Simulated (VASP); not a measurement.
# Cu: electric field gradients, by potentials

Cu, Cmcm (no. 63), 2 atoms in the cell.

| Potentials | Vzz of Cu (V/Å²) |
|---|---|
| Cu | -0.60 |
| Cu_GW | -0.57 |
| Cu_sv_GW | 2.15 |
| Cu_pv | 1.63 |

Limits: row 1: where the asymmetry is near 1, two components of opposite sign are almost equal, so the sign of Vzz can flip with a small change.

## Input of the first row

INCAR:
```
GGA = PE
PREC = Accurate
ENCUT = 550
EDIFF = 1E-7
LREAL = False
LASPH = True
ALGO = Normal
NELM = 120
LWAVE = False
LCHARG = False
ISMEAR = 1
SIGMA = 0.1
KPAR = 2
LEFG = True
QUAD_EFG = -220
```

KPOINTS:
```
k-points
0
Gamma
  18 18 17
```

POSCAR:
```
Cu
1.0
    1.2184636900     -3.9763780104      0.0000000000
    1.2184636900      3.9763780104      0.0000000000
    0.0000000000      0.0000000000      2.4754955235
Cu
2
Direct
    0.8661333500      0.1338666500      0.7500000000
    0.1338666500      0.8661333500      0.2500000000
```

Commands:
```
cat potpaw_PBE.64/Cu/POTCAR > POTCAR
mpirun -np 2 vasp_std > vasp.out
```

Changes of the last row against the first:
```
- cat potpaw_PBE.64/Cu/POTCAR > POTCAR
+ cat potpaw_PBE.64/Cu_pv/POTCAR > POTCAR
```

VASP 6.6.1 took 139 s on 2 cores (AMD EPYC 9R14 (Zen 4)), a shared host.
